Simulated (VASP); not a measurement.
# Be5Au (F-43m) in VASP: further runs

The runs below take Be5Au through single point, with r2SCAN.

Program: VASP 6.6.1. These are calculated values, not measurements. Logs are shortened: lines on timing, memory, paths and dates and some standing lists are left out, and cuts for length are marked.

### Step 1. The cell of the first run

Symmetry: F-43m, No. 216, cubic system. Conventional cell: a = 6.098 Å, b = 6.098 Å, c = 6.098 Å, α = 90.00°, β = 90.00°, γ = 90.00°. Be (site symmetry 3m) has 9 Be at 2.15 to 2.53 Å and 3 Au at 2.53 Å within 2.8 Å. Be (site symmetry -43m) has 12 Be at 2.53 Å and 4 Au at 2.64 Å within 3.3 Å. Within 3.3 Å of Au (site symmetry -43m) lie 16 Be at 2.53 to 2.64 Å.

### Step 2. Single point, r2SCAN

POSCAR

```
Be5Au
1.0
    0.0000000000      3.0488297524      3.0488297524
    3.0488297524      0.0000000000      3.0488297524
    3.0488297524      3.0488297524      0.0000000000
Be Au
5 1
Direct
    0.6247151060      0.6247151060      0.6247151060
    0.1258546820      0.6247151060      0.6247151060
    0.6247151060      0.6247151060      0.1258546820
    0.6247151060      0.1258546820      0.6247151060
    0.2500000000      0.2500000000      0.2500000000
    0.0000000000      0.0000000000      0.0000000000
```

INCAR.step1

```
ALGO = Normal
EDIFF = 1E-4
ENCUT = 520
GGA = PE
ISMEAR = -1
LASPH = True
LCHARG = False
LREAL = False
LWAVE = True
NBANDS = 20
NELM = 100
PREC = Accurate
SIGMA = 0.1
```

INCAR.step2

```
ALGO = Normal
EDIFF = 1E-6
ENCUT = 520
ISIF = 2
ISMEAR = -1
ISTART = 1
LASPH = True
LCHARG = True
LELF = True
LMIXTAU = True
LREAL = False
LVHAR = True
LWAVE = False
METAGGA = R2SCAN
NBANDS = 20
NELM = 100
PREC = Accurate
SIGMA = 0.1
```

KPOINTS

```
k-points
0
Gamma
  9 9 9
```

Potentials or basis: VASP PAW PBE potentials, release 64 (Be, Au).

Started as:

```
> cat potpaw_PBE.64/Be/POTCAR potpaw_PBE.64/Au/POTCAR > POTCAR
> cp INCAR.step1 INCAR
> mpirun -np 1 vasp_std > vasp.out
> cp INCAR.step2 INCAR
> mpirun -np 1 vasp_std > vasp.out
```

OUTCAR:

```text
EDIFF = 1E-6
   ENCUT = 520
   ISIF = 2
   ISMEAR = -1
   ISTART = 1
   LASPH = True
   LREAL = False
   METAGGA = R2SCAN
   NELM = 100
   PREC = Accurate

 ion  position               nearest neighbor table
   1  0.625  0.625  0.625-   2 2.15   3 2.15   4 2.15   2 2.16   4 2.16   3 2.16   6 2.53   6 2.53
                             6 2.53
   2  0.126  0.625  0.625-   1 2.15   3 2.15   4 2.15   4 2.16   3 2.16   1 2.16   6 2.53   6 2.53
                             6 2.53
   3  0.625  0.625  0.126-   1 2.15   2 2.15   4 2.15   4 2.16   2 2.16   1 2.16   6 2.53   6 2.53
                             6 2.53
   4  0.625  0.126  0.625-   1 2.15   2 2.15   3 2.15   2 2.16   3 2.16   1 2.16   6 2.53   6 2.53
                             6 2.53
   5  0.250  0.250  0.250-   6 2.64   6 2.64   6 2.64   6 2.64
   6  0.000  0.000  0.000-   3 2.53   4 2.53   2 2.53   3 2.53   2 2.53   4 2.53   1 2.53   1 2.53
                             1 2.53   2 2.53   3 2.53   4 2.53   5 2.64   5 2.64   5 2.64   5 2.64

  LATTYP: Found a face centered cubic cell.
 ALAT       =     6.0976595048

  Lattice vectors:

 A1 = (   0.0000000000,   3.0488297524,   3.0488297524)
 A2 = (   3.0488297524,   0.0000000000,   3.0488297524)
 A3 = (   3.0488297524,   3.0488297524,   0.0000000000)

Analysis of symmetry for initial positions (statically):
=====================================================================
 Subroutine PRICEL returns:
 Original cell was already a primitive cell.

 Routine SETGRP: Setting up the symmetry group for a
 face centered cubic supercell.

 Subroutine GETGRP returns: Found 24 space group operations
 (whereof 24 operations were pure point group operations)
 out of a pool of 48 trial point group operations.

The static configuration has the point symmetry T_d .

Analysis of symmetry for dynamics (positions and initial velocities):
=====================================================================
 Subroutine PRICEL returns:
 Original cell was already a primitive cell.

 Routine SETGRP: Setting up the symmetry group for a
 face centered cubic supercell.

 Subroutine GETGRP returns: Found 24 space group operations
 (whereof 24 operations were pure point group operations)
 out of a pool of 48 trial point group operations.

The dynamic configuration has the point symmetry T_d .

 Subroutine INISYM returns: Found 24 space group operations
 (whereof 24 operations are pure point group operations),
 and found     1 'primitive' translations

[... 104 lines left out ...]
   EDIFFG = 0.1E-04   stopping-criterion for IOM
   NSW    =      0    number of steps for IOM
   IBRION =     -1    ionic relax: 0-MD 1-quasi-New 2-CG
   NFREE  =      0    steps in history (QN), initial steepest desc. (CG)
   ISIF   =      2    stress and relaxation
   ISYM   =      2    0-nonsym 1-usesym 2-fastsym
   POTIM  = 0.5000    time-step for ionic-motion
   TEBEG  =    0.0;   TEEND  =   0.0 temperature during run
   PSTRESS=    0.0 pullay stress
   NELECT =      21.0000    total number of electrons
   NUPDOWN=      -1.0000    fix difference up-down
   EMIN   =  10.00;   EMAX   =-10.00  energy-range for DOS
   EFERMI =   0.00;   METHOD = LEGACY
   ISMEAR =    -1;   SIGMA  =   0.10  broadening in eV -4-tet -1-fermi 0-gaus
   EFERMI_NEDOS =   21; number of points for ismear=-14 and -15
   IALGO  =     38    algorithm
   IMIX   =      4    mixing-type and parameters
     AMIX     =   0.40;   BMIX     =  1.00
     AMIX_MAG =   1.60;   BMIX_MAG =  1.00
  volume/ion in A,a.u.               =       9.45        63.75
  Fermi-wavevector in a.u.,A,eV,Ry     =   1.175813  2.221964 18.810533  1.382535
  Thomas-Fermi vector in A             =   2.312187
   LORBIT       =      0    0 simple, 1 ext, 2 COOP (PROOUT), +10 PAW based schemes
   METAGGA = R2SCAN    functional components
   LHFCALC =     F    Hartree Fock is set to
   AEXX    =    0.0000 exact exchange contribution
   IVDW    =     0    specifies the selected vdW correction
   LEPSILON=     F    determine dielectric tensor
   LRPA    =     F    only Hartree local field effects (RPA)
 non-spin polarized calculation
  energy-cutoff  :      520.00
  volume of cell :       56.68
 maximum number of plane-waves:      1544
   NGX = 17   NGY = 17   NGZ = 17

 number of electron      21.0000001 magnetization

 Free energy of the ion-electron system (eV)
  ---------------------------------------------------
  ext. energy  EPLUGINS =         0.00000000
  ---------------------------------------------------
  free energy    TOTEN  =       -72.86980102 eV

  energy without entropy =      -72.84215704  energy(sigma->0) =      -72.85597903

 E-fermi :   8.6494     XC(G=0): -12.1125

 val. band max:        8.5888347771   @ k =   0.4444   0.2222   0.1111
 cond. band min:       8.6916726268   @ k =   0.3333   0.1111   0.0000
 fundamental gap:      0.1028378497
 Fermi energy:         8.6493574603

 k-point     1 :       0.0000    0.0000    0.0000
  band No.  band energies     occupation
      1      -3.9532      2.00000
      2       0.8234      2.00000
      3       0.8234      2.00000
      4       0.8234      2.00000
      5       1.3348      2.00000
      6       1.3348      2.00000
[... 541 lines left out ...]
     19      17.1616      0.00000
     20      17.1616      0.00000

 [... further k-points ...]

------------------------ aborting loop because EDIFF is reached ----------------------------------------

  FORCE on cell =-STRESS in cart. coord.  units (eV):
  Direction    XX          YY          ZZ          XY          YZ          ZX
  --------------------------------------------------------------------------------------
  -------------------------------------------------------------------------------------
  Total        0.0533339      0.0533339      0.0533339      0.0000000      0.0000000     -0.0000000
  in kB        1.5075933      1.5075933      1.5075933      0.0000000      0.0000000     -0.0000000
  external PRESSURE =       1.5075933 kB  Pullay stress =       0.0000000 kB

 VOLUME and BASIS-vectors are now :
 -----------------------------------------------------------------------------
  energy-cutoff  :      520.00
  volume of cell :       56.68
      direct lattice vectors                 reciprocal lattice vectors
     0.000000000  3.048829752  3.048829752    -0.163997350  0.163997350  0.163997350
     3.048829752  0.000000000  3.048829752     0.163997350 -0.163997350  0.163997350
     3.048829752  3.048829752  0.000000000     0.163997350  0.163997350 -0.163997350

 POSITION                                       TOTAL-FORCE (eV/Angst)
 -----------------------------------------------------------------------------------
      3.80930      3.80930      3.80930        -0.001549     -0.001549     -0.001549
      3.80930      2.28836      2.28836        -0.001549      0.001549      0.001549
      2.28836      2.28836      3.80930         0.001549      0.001549     -0.001549
      2.28836      3.80930      2.28836         0.001549     -0.001549      0.001549
      1.52441      1.52441      1.52441        -0.000000      0.000000     -0.000000
      0.00000      0.00000      0.00000        -0.000000      0.000000      0.000000
 -----------------------------------------------------------------------------------
    total drift:                                0.000000      0.000000      0.000000

  FREE ENERGIE OF THE ION-ELECTRON SYSTEM (eV)
  ---------------------------------------------------
  free  energy   TOTEN  =       -72.8698010158 eV

  energy  without entropy=      -72.8421570433  energy(sigma->0) =      -72.85597903
```

OUTCAR.step1:

```text
EDIFF = 1E-4
   ENCUT = 520
   GGA = PE
   ISMEAR = -1
   LASPH = True
   LREAL = False
[... 791 lines left out ...]
      2.28836      3.80930      2.28836         0.011725     -0.011725      0.011725
      1.52441      1.52441      1.52441         0.000000      0.000000      0.000000
      0.00000      0.00000      0.00000         0.000000      0.000000      0.000000
 -----------------------------------------------------------------------------------
    total drift:                                0.000000      0.000000      0.000000

  FREE ENERGIE OF THE ION-ELECTRON SYSTEM (eV)
  ---------------------------------------------------
  free  energy   TOTEN  =       -22.6125277761 eV

  energy  without entropy=      -22.5827968923  energy(sigma->0) =      -22.59766233
```

OSZICAR.step1:

```text
N       E                     dE             d eps       ncg     rms          rms(c)
DAV:   1     0.607911586167E+02    0.60791E+02   -0.88376E+03  1432   0.902E+02
DAV:   2    -0.248601687230E+02   -0.85651E+02   -0.81218E+02  1552   0.195E+02
DAV:   3    -0.277257190790E+02   -0.28656E+01   -0.28262E+01  1928   0.340E+01
DAV:   4    -0.277473798465E+02   -0.21661E-01   -0.21640E-01  1640   0.301E+00
DAV:   5    -0.277475834497E+02   -0.20360E-03   -0.20359E-03  1812   0.331E-01    0.154E+01
DAV:   6    -0.233878348853E+02    0.43597E+01   -0.28927E+01  1464   0.461E+01    0.147E+01
DAV:   7    -0.226809542982E+02    0.70688E+00   -0.26157E+00  1572   0.159E+01    0.348E+00
DAV:   8    -0.226266564846E+02    0.54298E-01   -0.22801E-01  1628   0.389E+00    0.787E-01
DAV:   9    -0.226133571348E+02    0.13299E-01   -0.13801E-02  1648   0.121E+00    0.245E-01
DAV:  10    -0.226125311918E+02    0.82594E-03   -0.10239E-03  1624   0.211E-01    0.385E-02
DAV:  11    -0.226125277761E+02    0.34157E-05   -0.34435E-05   892   0.423E-02
   1 F= -.22612528E+02 E0= -.22597662E+02  d E =-.297309E-01
```

Run time: 98 s. Hardware: 1 thread of AMD EPYC 7R13, shared host; peak memory 0.2 GiB.

Results:

| Quantity | Value |
| --- | --- |
| Free energy | -72.8698 eV |
| Pressure | 0.2 GPa |
| Band gap on the k mesh | zero (an odd number of electrons rules out a gap without spin polarisation) |

Forces on the atoms (eV/Å):
```
Be  -0.002 -0.002 -0.002
Be  -0.002  0.002  0.002
Be   0.002  0.002 -0.002
Be   0.002 -0.002  0.002
Be   0.000  0.000  0.000
Au   0.000  0.000  0.000
```

Levels at points of the mesh, in eV from the Fermi level:
```csv
k point,band 8,band 9,band 10,band 11,band 12,band 13
"(0.00, 0.00, 0.00)",-1.49,-1.49,-1.49,1.58,1.88,1.88
```

Caveat: the PAW data sets were made with another functional, which shifts forces and pressure a little; spin-orbit coupling is left out, which moves the levels of the heavy elements.

### Step 3. Single point, r2SCAN

This run uses another cell than the first one, of 8.88 Å³/atom.

POSCAR

```
Be5Au
1.0
    0.0000000000      2.9865912700      2.9865912700
    2.9865912700      0.0000000000      2.9865912700
    2.9865912700      2.9865912700      0.0000000000
Be Au
5 1
Direct
    0.6246504907      0.6246504907      0.6246504907
    0.1260485280      0.6246504907      0.6246504907
    0.6246504907      0.6246504907      0.1260485280
    0.6246504907      0.1260485280      0.6246504907
    0.2500000000      0.2500000000      0.2500000000
    0.0000000000      0.0000000000      0.0000000000
```

INCAR.step1

```
  PREC = Accurate
  ENCUT = 520
  ISMEAR = -1
  SIGMA = 0.1
  LREAL = F
  LASPH = T
  NELM = 100
  NBANDS = 20
  GGA = PE
  ALGO = Normal
  EDIFF = 1E-4
  LWAVE = T
  LCHARG = F
```

INCAR.step2

```
  PREC = Accurate
  ENCUT = 520
  EDIFF = 1E-6
  ISMEAR = -1
  SIGMA = 0.1
  LREAL = F
  LASPH = T
  NELM = 100
  ALGO = Normal
  ISIF = 2
  LWAVE = F
  LCHARG = F
  METAGGA = R2SCAN
  LMIXTAU = T
  NBANDS = 20
  ISTART = 1
```

KPOINTS

```
Automatic mesh
0
Gamma
  10 10 10
```

Potentials or basis: VASP PAW PBE potentials, release 64 (Be, Au).

Started as:

```
> cat potpaw_PBE.64/Be/POTCAR potpaw_PBE.64/Au/POTCAR > POTCAR
> cp INCAR.step1 INCAR
> mpirun -np 1 vasp_std > vasp.out
> cp INCAR.step2 INCAR
> mpirun -np 1 vasp_std > vasp.out
```

OUTCAR:

```text
PREC = Accurate
   ENCUT = 520
   EDIFF = 1E-6
   ISMEAR = -1
   LREAL = F
   LASPH = T
   NELM = 100
   ISIF = 2
   METAGGA = R2SCAN
   ISTART = 1

 ion  position               nearest neighbor table
   1  0.625  0.625  0.625-   2 2.11   3 2.11   4 2.11   2 2.12   4 2.12   3 2.12   6 2.48   6 2.48
                             6 2.48
   2  0.126  0.625  0.625-   1 2.11   3 2.11   4 2.11   4 2.12   3 2.12   1 2.12   6 2.48   6 2.48
                             6 2.48
   3  0.625  0.625  0.126-   1 2.11   2 2.11   4 2.11   4 2.12   2 2.12   1 2.12   6 2.48   6 2.48
                             6 2.48
   4  0.625  0.126  0.625-   1 2.11   2 2.11   3 2.11   2 2.12   3 2.12   1 2.12   6 2.48   6 2.48
                             6 2.48
   5  0.250  0.250  0.250-   6 2.59   6 2.59   6 2.59   6 2.59
   6  0.000  0.000  0.000-   2 2.48   3 2.48   4 2.48   1 2.48   1 2.48   1 2.48   4 2.48   2 2.48
                             4 2.48   3 2.48   2 2.48   3 2.48   5 2.59   5 2.59   5 2.59   5 2.59

  LATTYP: Found a face centered cubic cell.
 ALAT       =     5.9731825400

  Lattice vectors:

 A1 = (   0.0000000000,   2.9865912700,   2.9865912700)
 A2 = (   2.9865912700,   0.0000000000,   2.9865912700)
 A3 = (   2.9865912700,   2.9865912700,   0.0000000000)

Analysis of symmetry for initial positions (statically):
=====================================================================
 Subroutine PRICEL returns:
 Original cell was already a primitive cell.

 Routine SETGRP: Setting up the symmetry group for a
 face centered cubic supercell.

 Subroutine GETGRP returns: Found 24 space group operations
 (whereof 24 operations were pure point group operations)
 out of a pool of 48 trial point group operations.

The static configuration has the point symmetry T_d .

Analysis of symmetry for dynamics (positions and initial velocities):
=====================================================================
 Subroutine PRICEL returns:
[... 138 lines left out ...]
  volume/ion in A,a.u.               =       8.88        59.92
  Fermi-wavevector in a.u.,A,eV,Ry     =   1.200316  2.268268 19.602698  1.440758
  Thomas-Fermi vector in A             =   2.336155
   LORBIT       =      0    0 simple, 1 ext, 2 COOP (PROOUT), +10 PAW based schemes
   METAGGA = R2SCAN    functional components
   LHFCALC =     F    Hartree Fock is set to
   AEXX    =    0.0000 exact exchange contribution
   IVDW    =     0    specifies the selected vdW correction
   LEPSILON=     F    determine dielectric tensor
   LRPA    =     F    only Hartree local field effects (RPA)
 non-spin polarized calculation
  energy-cutoff  :      520.00
  volume of cell :       53.28
 maximum number of plane-waves:      1459
   NGX = 15   NGY = 15   NGZ = 15

 number of electron      21.0000000 magnetization

 Free energy of the ion-electron system (eV)
  ---------------------------------------------------
  ext. energy  EPLUGINS =         0.00000000
  ---------------------------------------------------
  free energy    TOTEN  =       -72.76017540 eV

  energy without entropy =      -72.72971916  energy(sigma->0) =      -72.74494728

 E-fermi :   9.3948     XC(G=0): -12.3893

 val. band max:        9.2729905407   @ k =  -0.3000   0.4000   0.1000
 cond. band min:       9.4351157981   @ k =   0.3000   0.1000   0.0000
 fundamental gap:      0.1621252574
 Fermi energy:         9.3948110087

 k-point     1 :       0.0000    0.0000    0.0000
  band No.  band energies     occupation
      1      -3.7267      2.00000
      2       1.1112      2.00000
      3       1.1112      2.00000
      4       1.1112      2.00000
      5       1.6677      2.00000
      6       1.6677      2.00000
[... 541 lines left out ...]
     19      18.2943      0.00000
     20      18.6248      0.00000

 [... further k-points ...]

------------------------ aborting loop because EDIFF is reached ----------------------------------------

  FORCE on cell =-STRESS in cart. coord.  units (eV):
  Direction    XX          YY          ZZ          XY          YZ          ZX
  --------------------------------------------------------------------------------------
  -------------------------------------------------------------------------------------
  Total        3.4123573      3.4123573      3.4123573      0.0000000      0.0000000      0.0000000
  in kB      102.6142599    102.6142599    102.6142599      0.0000000      0.0000000      0.0000000
  external PRESSURE =     102.6142599 kB  Pullay stress =       0.0000000 kB

 VOLUME and BASIS-vectors are now :
 -----------------------------------------------------------------------------
  energy-cutoff  :      520.00
  volume of cell :       53.28
      direct lattice vectors                 reciprocal lattice vectors
     0.000000000  2.986591270  2.986591270    -0.167414941  0.167414941  0.167414941
     2.986591270  0.000000000  2.986591270     0.167414941 -0.167414941  0.167414941
     2.986591270  2.986591270  0.000000000     0.167414941  0.167414941 -0.167414941

 POSITION                                       TOTAL-FORCE (eV/Angst)
 -----------------------------------------------------------------------------------
      3.73115      3.73115      3.73115        -0.008344     -0.008344     -0.008344
      3.73115      2.24203      2.24203        -0.008344      0.008344      0.008344
      2.24203      2.24203      3.73115         0.008344      0.008344     -0.008344
      2.24203      3.73115      2.24203         0.008344     -0.008344      0.008344
      1.49330      1.49330      1.49330         0.000000      0.000000      0.000000
      0.00000      0.00000      0.00000         0.000000      0.000000      0.000000
 -----------------------------------------------------------------------------------
    total drift:                               -0.000000     -0.000000     -0.000000

  FREE ENERGIE OF THE ION-ELECTRON SYSTEM (eV)
  ---------------------------------------------------
  free  energy   TOTEN  =       -72.7601753986 eV

  energy  without entropy=      -72.7297191636  energy(sigma->0) =      -72.74494728
```

It took 2 min on 1 thread of AMD EPYC 7R13, shared host; peak memory 0.21 GiB.

Results:

```
Free energy            : -72.7602 eV
Pressure               : 10.3 GPa
Largest force          : 0.014 eV/Å
Band gap on the k mesh : zero (an odd number of electrons rules out a gap without spin polarisation)
```

Forces in eV/Å, atoms in the order of the input:
```
Be  -0.008 -0.008 -0.008
Be  -0.008  0.008  0.008
Be   0.008  0.008 -0.008
Be   0.008 -0.008  0.008
Be   0.000  0.000  0.000
Au   0.000  0.000  0.000
```

Caveat: the cell stands under pressure; the PAW data sets were made with another functional, which shifts forces and pressure a little; spin-orbit coupling is left out, which moves the levels of the heavy elements.

(Continued in part 2 of 2.)

The gap in the log of VASP goes by the Fermi energy; the results here count the filled bands.